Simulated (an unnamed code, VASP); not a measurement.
# Cross-check of SiO2 (Stishovite) between VASP and the unnamed code

One calculation is typed for both programs; each brings its own data sets. How far apart do they land? The cell is taken from a series of runs on this material, whose earlier steps may have relaxed, scaled, displaced or heated it; both programs get it as it stands.

Calculated with the unnamed code; plane waves, with VASP 6.6.1 beside it; PBE.

## 1. The structure

The structure is tetragonal, space group P4_2/mnm (No. 136). Conventional cell: a = 4.233 Å, b = 4.233 Å, c = 2.691 Å, α = 90.00°, β = 90.00°, γ = 90.00°. Si has 6 O at 1.77 to 1.84 Å nearest. O has 3 Si at 1.77 to 1.84 Å nearest. Farther neighbours and most contacts between anions are not listed.

## 2. VASP: relaxation of cell and atoms, PBE

The relaxed volume is the usual yardstick between codes: in a stiff, nearly cubic crystal its relative difference is about their pressure difference at one cell divided by the bulk modulus.

Lines of VASP's logs that name or quote its potential files are left out.

Input file INCAR:

```
SYSTEM = SiO2
PREC = Accurate
ENCUT = 600
EDIFF = 1E-07
NELM = 120
ISMEAR = 0
SIGMA = 0.02
LREAL = .FALSE.
ALGO = Normal
GGA = PE
NBANDS = 22
LORBIT = 11
LWAVE = .FALSE.
LCHARG = .FALSE.
ISIF = 3
IBRION = 2
NSW = 80
EDIFFG = -0.005
LASPH = .TRUE.
GGA_COMPAT = .FALSE.
NELMIN = 4
EFERMI = MIDGAP
KPAR = 2
```

Input file POSCAR:

```
SiO2
1.0
    4.2327150000      0.0000000000      0.0000000000
    0.0000000000      4.2327150000      0.0000000000
    0.0000000000      0.0000000000      2.6914870000
Si O
2 4
Direct
    0.0000000000      0.0000001181      0.0000000000
    0.5000000000      0.5000001181      0.5000000000
    0.3070184267      0.3070185448      0.0000000000
    0.1929815733      0.8070185448      0.5000000000
    0.6929815733      0.6929816914      0.0000000000
    0.8070184267      0.1929816914      0.5000000000
```

Input file KPOINTS:

```
Automatic mesh
0
Gamma
6 6 8
0 0 0
```

The projector-augmented-wave data sets are Si and O (PBE family, release 64).

Started as:

```
> mpirun -np 2 vasp_std
```

Numbers of over 12 decimals in the logs are rounded to 6 here.

What it wrote:

```text
[banner, memory and clock lines left out]
running    2 mpi-ranks, on    1 nodes
 distrk:  each k-point on    1 cores,    2 groups
 distr:  one band on    1 cores,    1 groups

 POSCAR found type information on POSCAR SiO
 POSCAR found :  2 types and       6 ions
 LDA part: xc-table for (Slater+PW92), standard interpolation
 POSCAR, INCAR and KPOINTS ok, starting setup
 FFT: planning ... GRIDC
 FFT: planning ... GRID_SOFT
 FFT: planning ... GRID
 WAVECAR not read
 entering main loop
       N       E                     dE             d eps       ncg     rms          rms(c)
DAV:   1     0.172199893288E+03    0.17220E+03   -0.19539E+04  2224   0.157E+03
DAV:   2    -0.428739604442E+02   -0.21507E+03   -0.20591E+03  2932   0.324E+02
DAV:   3    -0.508445835256E+02   -0.79706E+01   -0.79386E+01  2782   0.625E+01
DAV:   4    -0.509017031211E+02   -0.57120E-01   -0.57094E-01  2734   0.610E+00
DAV:   5    -0.509022416723E+02   -0.53855E-03   -0.53850E-03  2740   0.578E-01    0.170E+01
DAV:   6    -0.462845642510E+02    0.46177E+01   -0.16415E+01  2548   0.277E+01    0.763E+00
DAV:   7    -0.463107952299E+02   -0.26231E-01   -0.52508E-01  2638   0.486E+00    0.288E+00
DAV:   8    -0.463240784675E+02   -0.13283E-01   -0.19502E-02  2566   0.136E+00    0.108E+00
DAV:   9    -0.463306790355E+02   -0.66006E-02   -0.85831E-03  2686   0.919E-01    0.266E-01
DAV:  10    -0.463309138115E+02   -0.23478E-03   -0.81388E-04  2668   0.219E-01    0.514E-02
DAV:  11    -0.463308685535E+02    0.45258E-04   -0.18082E-04  2716   0.983E-02    0.794E-03
DAV:  12    -0.463308699349E+02   -0.13815E-05   -0.10325E-05  2614   0.230E-02    0.501E-03
DAV:  13    -0.463308697788E+02    0.15606E-06   -0.18691E-06  2704   0.101E-02    0.351E-03
DAV:  14    -0.463308698019E+02   -0.23108E-07   -0.50833E-08  1712   0.183E-03
   1 F= -.46330870E+02 E0= -.46330870E+02  d E =-.463309E+02
[...]
2 F= -.46330943E+02 E0= -.46330943E+02  d E =-.734578E-04
[...]
3 F= -.46330977E+02 E0= -.46330977E+02  d E =-.107338E-03
[...]
4 F= -.46331004E+02 E0= -.46331004E+02  d E =-.266906E-04
[...]
5 F= -.46331005E+02 E0= -.46331005E+02  d E =-.278085E-04
 curvature:  -0.47 expect dE=-0.468E-05 dE for cont linesearch -0.104E-07
 trial: gam= 0.17647 g(F)=  0.228E-06 g(S)=  0.975E-05 ort =-0.136E-05 (trialstep = 0.899E+00)
 search vector abs. value=  0.121E-04
 bond charge predicted
       N       E                     dE             d eps       ncg     rms          rms(c)
DAV:   1    -0.463310157928E+02   -0.10828E-04   -0.73616E-04  2452   0.219E-01    0.213E-02
DAV:   2    -0.463310105013E+02    0.52915E-05   -0.16674E-05  2698   0.317E-02    0.113E-02
DAV:   3    -0.463310077842E+02    0.27171E-05   -0.31436E-06  2704   0.145E-02    0.236E-03
DAV:   4    -0.463310077236E+02    0.60561E-07   -0.47602E-07  2512   0.536E-03
   6 F= -.46331008E+02 E0= -.46331008E+02  d E =-.277552E-05
 trial-energy change:   -0.000003  1 .order   -0.000003   -0.000009    0.000002
 step:   0.7034(harm=  0.7034)  dis= 0.00001  next Energy=   -46.331008 (dE=-0.342E-05)
 reached required accuracy - stopping structural energy minimisation
```

OUTCAR, selected parts (step 2):

```text
ion  position               nearest neighbor table
   1  0.000  0.000  0.000-   4 1.77   4 1.77   6 1.77   6 1.77   5 1.84   3 1.84
   2  0.500  0.500  0.500-   3 1.77   3 1.77   5 1.77   5 1.77   6 1.84   4 1.84
   3  0.307  0.307  0.000-   2 1.77   2 1.77   1 1.84
   4  0.193  0.807  0.500-   1 1.77   1 1.77   2 1.84
   5  0.693  0.693  0.000-   2 1.77   2 1.77   1 1.84
   6  0.807  0.193  0.500-   1 1.77   1 1.77   2 1.84

  LATTYP: Found a simple tetragonal cell.
 ALAT       =     4.2327150000
 C/A-ratio  =     0.6358772088

 Subroutine GETGRP returns: Found 16 space group operations
 (whereof  8 operations were pure point group operations)

The static configuration has the point symmetry D_2h.
 The point group associated with its full space group is D_4h.

 Found     50 irreducible k-points:

   k-points           NKPTS =     50   k-points in BZ     NKDIM =     50   number of bands    NBANDS=     22

   dimension x,y,z NGX =    36 NGY =   36 NGZ =   24
   dimension x,y,z NGXF=    72 NGYF=   72 NGZF=   48

   ENCUT  =  600.0 eV  44.10 Ry    6.64 a.u.   8.45  8.45  5.38*2*pi/ulx,y,z

   NELECT =      32.0000    total number of electrons

 k-points in reciprocal lattice and weights: Automatic mesh
   0.00000000  0.00000000  0.00000000       0.003
   0.16666667  0.00000000  0.00000000       0.014
   0.33333333  0.00000000  0.00000000       0.014
   0.50000000  0.00000000  0.00000000       0.007
   0.16666667  0.16666667  0.00000000       0.014
   0.33333333  0.16666667  0.00000000       0.028
   0.50000000  0.16666667  0.00000000       0.014
   0.33333333  0.33333333  0.00000000       0.014
   0.50000000  0.33333333  0.00000000       0.014
[...]
0.50000000  0.33333333  0.50000000       0.014
   0.50000000  0.50000000  0.50000000       0.003

 average (electrostatic) potential at core
       1 -81.7583       2 -81.7583       3 -67.1752       4 -67.1752       5 -67.1752
       6 -67.1752

 E-fermi :  10.2754

 k-point     1 :       0.0000    0.0000    0.0000
  band No.  band energies     occupation
    ...
     12       4.7227      2.00000
     13       5.2527      2.00000
     14       6.9060      2.00000
     15       6.9060      2.00000
     16       7.7574      2.00000
     17      12.7934      0.00000
     18      14.3463      0.00000
     19      16.0288      0.00000
     20      16.0288      0.00000
     21      18.8341      0.00000
    ...

 k-point     2 :       0.1667    0.0000    0.0000
  band No.  band energies     occupation
    ...
     12       4.7812      2.00000
     13       5.3117      2.00000
     14       6.3208      2.00000
     15       6.8579      2.00000
     16       7.5475      2.00000
     17      13.2515      0.00000
     18      14.5683      0.00000
     19      16.0978      0.00000
     20      16.0991      0.00000
     21      19.2429      0.00000
    ...

 k-point     3 :       0.3333    0.0000    0.0000
  band No.  band energies     occupation
    ...
     12       4.9374      2.00000
     13       5.0681      2.00000
     14       5.2874      2.00000
     15       6.7447      2.00000
     16       7.0463      2.00000
     17      14.2170      0.00000
     18      15.0696      0.00000
     19      16.2715      0.00000
     20      16.4635      0.00000
     21      18.9728      0.00000
    ...

  Total        0.0003284      0.0003284     -0.0093133     -0.0000000      0.0000000      0.0000000
  in kB        0.0109153      0.0109153     -0.3095735     -0.0000000      0.0000000      0.0000000
  external PRESSURE =      -0.0959143 kB  Pullay stress =       0.0000000 kB

  energy-cutoff  :      600.00
  volume of cell :       48.20
      direct lattice vectors                 reciprocal lattice vectors
     4.230790289  0.000000000  0.000000000     0.236362460  0.000000000  0.000000000
    -0.000000000  4.230790289  0.000000000    -0.000000000  0.236362460  0.000000000
     0.000000000  0.000000000  2.692827559     0.000000000  0.000000000  0.371356865

 POSITION                                       TOTAL-FORCE (eV/Angst)
 -----------------------------------------------------------------------------------
      0.00000      0.00000      0.00000        -0.000000      0.000000      0.000000
      2.11540      2.11540      1.34641         0.000000      0.000000      0.000000
      1.29777      1.29777      0.00000         0.000197      0.000197      0.000000
      0.81763      3.41316      1.34641        -0.000197      0.000197      0.000000
      2.93302      2.93302      0.00000        -0.000197     -0.000197      0.000000
      3.41316      0.81763      1.34641         0.000197     -0.000197      0.000000
 -----------------------------------------------------------------------------------
    total drift:                               -0.000811     -0.001147     -0.000000

  FREE ENERGIE OF THE ION-ELECTRON SYSTEM (eV)
  ---------------------------------------------------
  free  energy   TOTEN  =       -46.3310077236 eV

  energy  without entropy=      -46.3310077236  energy(sigma->0) =      -46.33100772

 reached required accuracy - stopping structural energy minimisation

 total charge
# of ion       s       p       d       tot
------------------------------------------
    1        0.584   0.846   0.000   1.430
    2        0.584   0.846   0.000   1.430
    3        1.545   3.668   0.000   5.214
    4        1.545   3.668   0.000   5.214
    5        1.545   3.668   0.000   5.214
    6        1.545   3.668   0.000   5.214
--------------------------------------------------
tot          7.349  16.366   0.000  23.714

[... 3 further parts left out ...]
```

## 3. The unnamed code: relaxation of cell and atoms, PBE

The unnamed code runs on its PAW soft_1 files.

The same cell, functional, mesh and smearing now go to the unnamed code, which takes its cutoff from its data sets.

Input file input.yaml:

```yaml
crystal:
  lattice:
    - [4.232715355, 0.0, 0.0]
    - [0.0, 4.232715355, 0.0]
    - [0.0, 0.0, 2.6914874816]
  atoms:
    - { symbol: Si, position: [0.0, 0.0, 0.0] }
    - { symbol: Si, position: [0.5, 0.5, 0.5] }
    - { symbol: O, position: [0.3070184366, 0.3070184366, 0.0] }
    - { symbol: O, position: [0.1929815634, 0.8070184366, 0.5] }
    - { symbol: O, position: [0.6929815634, 0.6929815634, 0.0] }
    - { symbol: O, position: [0.8070184366, 0.1929815634, 0.5] }
kpoints:
  mp_grid: { grid: [6, 6, 8] }
hamiltonian:
  xc: pbe
  pseudopotentials: { kind: paw, paw: { folder: soft_1 } }
scf:
  occupations: { method: gaussian, width: 0.02 }
output:
  forces: true
  stress: true
  eigenvalues: true
  write_density: true
  write_potential: true
  elf: true
  volumetric_format: npy
relax:
  adjacent_minimum: "off"
  f_tol: 0.005
  max_steps: 80
  cell: { stress_tol: 0.05 }
```

Started as:

```
> dft run input.yaml --threads 4 --pin off --max-ram 15360MiB --backend cpu --events-out ev --progress --plain --runs-dir out
```

What it wrote:

```text
Engine: dft, aarch64-unknown-linux-gnu
Pseudopotentials: kind: paw
Pseudopotential: Si, paw, valence charge 4, recommended cutoff 420 eV (normal), soft_1/Si.paw
Pseudopotential: O, paw, valence charge 6, recommended cutoff 420 eV (normal), soft_1/O.paw
Functional definition: PBE
  parameter kappa = 0.804
  parameter beta = 0.066725
  exchange = pbe_x(kappa = kappa, mu = beta*pi^2/3)
  correlation = pbe_c(beta = beta)
Crystal: 6 atoms, lattice volume = 48.220 Å³
Basis set: ecut = 420 eV, 961 PW (Γ), exchange–correlation on 60×60×36 points (8 copies of the dense FFT grid, shifted against one another)
Bands: 22, of which v1, the nominal top of the filled ones, is band 16 counted from 1 (15 counted from 0)
Symmetry: 16 space group operations
Space group: P42/mnm (ITA 136), of the structure as read, at distance tolerance 3.6e-5 Å
k-points: 50 of 288
Non-local potential: Si, projectors of the file, l = 0: 2, l = 1: 2, l = 2: 1
Non-local potential: O, projectors of the file, l = 0: 2, l = 1: 2, l = 2: 1
PAW form: soft (Blöchl's): semilocal exchange-correlation on the pseudo side does not see the compensation charge
PAW one-centre angular grid: Si, 110 points (default); XC on 64 Gauss nodes
PAW one-centre angular grid: O, 110 points (default); XC on 64 Gauss nodes
Initial density: superposition of atomic densities (chi_scale 0.1, normalization cell, long waves kept (reshape's long-wave potential 0.00 eV rms))
Initial wavefunctions: pseudopotential atomic-orbital guess
Functional: x = pbe(κ = 0.804, μ = 0.219515), c = pbe(β = 0.066725)
SCF iter   1: F=—  HF=-3549.177283 eV  |F-HF|=—  |Δ(HF+E_count)|=         —  Δρ=1.43e-1  dr2=8.09e0  ethr=3.10e-3  ⟨swp⟩=6.1  Hψ=5892  notcnv=0
preconditioner: auto → none  [insulator: Δε(μ)=6.209 eV  Ē_g=19.176 eV  σ=0.020 eV  W_gap=1.00  n_scr=10 (ndim 8)  ℏωp=30.2 eV  f_vac=0.000  D(μ)=0.00/eV (n_scr^D=0)  ε∞_Penn≈3.5]
SCF iter   2: F=—  HF=-3547.176730 eV  |F-HF|=—  |Δ(HF+E_count)|=    2.00e0  Δρ=6.62e-2  dr2=7.97e-1  ethr=3.10e-3  ⟨swp⟩=3.2  Hψ=2829  notcnv=0  defer=88
SCF iter   3: F=—  HF=-3547.012191 eV  |F-HF|=—  |Δ(HF+E_count)|=   1.65e-1  Δρ=2.35e-2  dr2=9.55e-2  ethr=2.49e-3  ⟨swp⟩=2.4  Hψ=2147  notcnv=0  defer=89
SCF iter   4: F=—  HF=-3547.043438 eV  |F-HF|=—  |Δ(HF+E_count)|=   3.12e-2  Δρ=1.64e-3  dr2=5.56e-4  ethr=2.98e-4  ⟨swp⟩=2.2  Hψ=1331  notcnv=0  defer=89
SCF iter   5: F=—  HF=-3547.043922 eV  |F-HF|=—  |Δ(HF+E_count)|=   4.84e-4  Δρ=2.22e-4  dr2=6.95e-6  ethr=1.74e-6  ⟨swp⟩=2.3  Hψ=1771  notcnv=0  defer=89
SCF iter   6: F=—  HF=-3547.043832 eV  |F-HF|=—  |Δ(HF+E_count)|=   9.03e-5  Δρ=2.57e-5  dr2=2.39e-7  ethr=2.17e-8  ⟨swp⟩=2.0  Hψ=1817  notcnv=0  defer=89
SCF iter   7: F=-3547.043832 eV  HF=-3547.043832 eV  |F-HF|=3.59e-9  |Δ(HF+E_count)|=   7.35e-8  Δρ=4.40e-6  dr2=3.74e-9  ethr=3.13e-10  ⟨swp⟩=14.6  Hψ=8684  notcnv=0
SCF 1 converged in 7 iterations: F = -3547.043832 eV  dr2 = 3.74e-9
  greatest PAW one-centre occupation: 0.858 electrons in one spin orbital (limit 2), on the O atom at site 5 (counted from 0), in its partial waves of l = 0
relax step   1: F+E_penalty+E_count = -3547.04383170 eV  Δ(F+E_penalty+E_count) = +0.000e0 eV  max|allowed force component| = 1.551e-2 eV/Å  Δτ_max = 0.0000 Å  P = +0.218 GPa  Ω = 48.220 Å³  (7 SCF iters, dr2 threshold 1.00e-7 eV, accepted)
[...]
relax step   2: F+E_penalty+E_count = -3547.04385382 eV  Δ(F+E_penalty+E_count) = -2.212e-5 eV  max|allowed force component| = 5.818e-4 eV/Å  Δτ_max = 0.0004 Å  P = +0.107 GPa  Ω = 48.237 Å³  energy of the carried Pulay correction = -5.855e-5 eV  (3 SCF iters, dr2 threshold 3.55e-7 eV, accepted)
[...]
relax step   3: F+E_penalty+E_count = -3547.04380790 eV  Δ(F+E_penalty+E_count) = +4.591e-5 eV  max|allowed force component| = 2.386e-3 eV/Å  Δτ_max = 0.0000 Å  P = +0.015 GPa  Ω = 48.253 Å³  energy of the carried Pulay correction = -1.134e-4 eV  (4 SCF iters, dr2 threshold 5.05e-8 eV, accepted)
[...]
relax step   4: F+E_penalty+E_count = -3547.04403520 eV  Δ(F+E_penalty+E_count) = -2.273e-4 eV  max|allowed force component| = 2.395e-3 eV/Å  Δτ_max = 0.0000 Å  P = +0.021 GPa  Ω = 48.253 Å³  stress off target by 5.42e-2 GPa  SCF on the basis re-selected at this cell (its energy is not comparable with the rows above)  (4 SCF iters)
[...]
relax step   5: F+E_penalty+E_count = -3547.04400962 eV  Δ(F+E_penalty+E_count) = +2.558e-5 eV  max|allowed force component| = 2.339e-3 eV/Å  Δτ_max = 0.0001 Å  P = -0.010 GPa  Ω = 48.261 Å³  energy of the carried Pulay correction = -2.982e-5 eV  (4 SCF iters, dr2 threshold 7.34e-9 eV, accepted)
[...]
relax step   6: F+E_penalty+E_count = -3547.04412704 eV  Δ(F+E_penalty+E_count) = -1.174e-4 eV  max|allowed force component| = 2.339e-3 eV/Å  Δτ_max = 0.0000 Å  P = -0.008 GPa  Ω = 48.261 Å³  stress off target by 2.84e-2 GPa  SCF on the basis re-selected at this cell (its energy is not comparable with the rows above)  (5 SCF iters)
basis re-selected at this cell: Δ(F+E_penalty+E_count) = -1.174e-4 eV, ΔP = +0.001 GPa vs the last step (what re-selecting the basis moved, of the pressure what is left beyond the Pulay correction that the steps carried, after the strain that the cell walked since its last selection, with what the two solves' SCF thresholds leave and, on support functions, any second-order correction that the steps lacked; it is no m [...]
SCF converged after 5 iterations
Free energy (F): -3547.044127 eV
Harris-Foulkes:  -3547.044127 eV  (|F-HF|=1.36e-12)
Internal energy: -3547.044127 eV  (E = F + TS)
E sigma→0 (E₀):  -3547.044127 eV
Fermi energy:    12.484997 eV
--- Per-component energies (eV) ---
  E_band       = 51.751582
  E_kinetic    = 783.470286
  E_local      = -1229.461886  (includes V_loc(G=0)·N_el)
  E_nonlocal   = 249.020516
  E_hartree    = 449.398681
  E_xc         = -404.322088
  E_vxc        = -468.610102  (∫ρ·V_xc dr)
  E_paw        = -1677.690472  (= ΣΔE_a)
  E_vpaw       = -181.467768  (= ΣTr[D̂ρ^β])
  E_aug_tail   = 0.003232  (compensation charges beyond the density's cutoff)
  E_ewald      = -1717.462396
  E_smearing   = -0.000000  (= −TS)
  E_closure    = -0.000000  (closes the sum)
  Σ components = -3547.044127   (vs F -3547.044127, Δ=0.00e0)
--- Forces (eV/Å), atoms counted from 1 ---
  atom   1  Si     0.00000000     0.00000000     0.00000000
  atom   2  Si     0.00000000     0.00000000     0.00000000
  atom   3  O      0.00233922     0.00233922     0.00000000
  atom   4  O     -0.00233922     0.00233922    -0.00000000
  atom   5  O     -0.00233922    -0.00233922    -0.00000000
  atom   6  O      0.00233922    -0.00233922     0.00000000
  max |Σ_I F_I| component: 2.17e-18 eV/Å
--- Stress (GPa, compression-positive) ---
        0.001662       0.000000       0.000000
        0.000000       0.001662       0.000000
        0.000000       0.000000      -0.028433
  P = ⅓ Tr σ = -0.0084 GPa (-0.084 kbar)
--- Band table (eV; the first three rows and the last of 50) ---
  k-point 0: bands = [... 12 lower, 7.4641, 9.1080, 9.1080, 9.9598, 15.0102, 16.6015, 18.2790, 18.2790, ... 2 higher]
  k-point 1: bands = [... 12 lower, 6.7326, 8.9665, 8.9665, 9.7876, 15.7573, 17.6384, 19.1401, 19.1401, ... 2 higher]
  k-point 2: bands = [... 12 lower, 5.6010, 8.5153, 8.5153, 9.2355, 16.9696, 19.4994, 19.9856, 20.9312, ... 2 higher]
  k-point 49: bands = [... 12 lower, 8.2321, 8.2321, 8.4913, 8.4913, 16.8041, 16.8041, 20.6620, 20.6620, ... 2 higher]
--- Relaxed structure (4 steps of the walk, 4 accepted, 2 SCFs on fresh bases) ---
  F+E_penalty+E_count = -3547.04412704 eV   max|allowed force component| = 2.339e-3 eV/Å   (the final SCF, on the basis selected at the relaxed cell)
  cell:  # Å, volume = 48.2611 Å³
    - [4.235579, 0, 0.0]
    - [0, 4.235579, 0.0]
    - [0.0, 0.0, 2.690119]
  atoms:
    - { symbol: Si, position: [0, 0, 0.0] }
    - { symbol: Si, position: [0.500000, 0.500000, 0.5] }
    - { symbol: O, position: [0.306959, 0.306959, 0.0] }
    - { symbol: O, position: [0.193041, 0.806959, 0.5] }
    - { symbol: O, position: [0.693041, 0.693041, 0.0] }
    - { symbol: O, position: [0.806959, 0.193041, 0.5] }
```

Elapsed: 6.9 s, on 4 threads of Arm Neoverse V1, shared host; peak memory 0.37 GiB.

Reading the cycles: dr2 is the Hartree energy of the density residual (eV), the measure of convergence; HF is the Harris–Foulkes estimate of the energy, which meets the free energy F at convergence.

## 4. Side by side

Known differences besides the potentials themselves: the cutoff is 420 eV in the unnamed code and 600 eV in VASP; the unnamed code adds a Pulay correction to the stress that steers its cell, VASP none. Total energies have different zeros and are not compared.

Compared:

```
                                         quantity  unnamed  VASP  difference
                                      volume (Å³)   48.26  48.20     +0.13 %
edge a after relaxation, in the typed setting (Å)   4.236  4.231     +0.11 %
edge c after relaxation, in the typed setting (Å)   2.690  2.693     -0.10 %
```

[end of part 1 of 2]

[Lines on the potential files, build, host, timing and source positions are cut from VASP's logs without a mark.]

[Logs are printed without paths, hosts, clocks, repeated set-up lines and the standing remarks that a program may print on its own settings, such as how far it seeks lower states.]

[Hosts, paths, dates, database ids (printed as entryN), source tags and the programs' standing remarks are cut or masked in the printed files.]

[VASP runs that did not converge can be left out without a line of their own.]
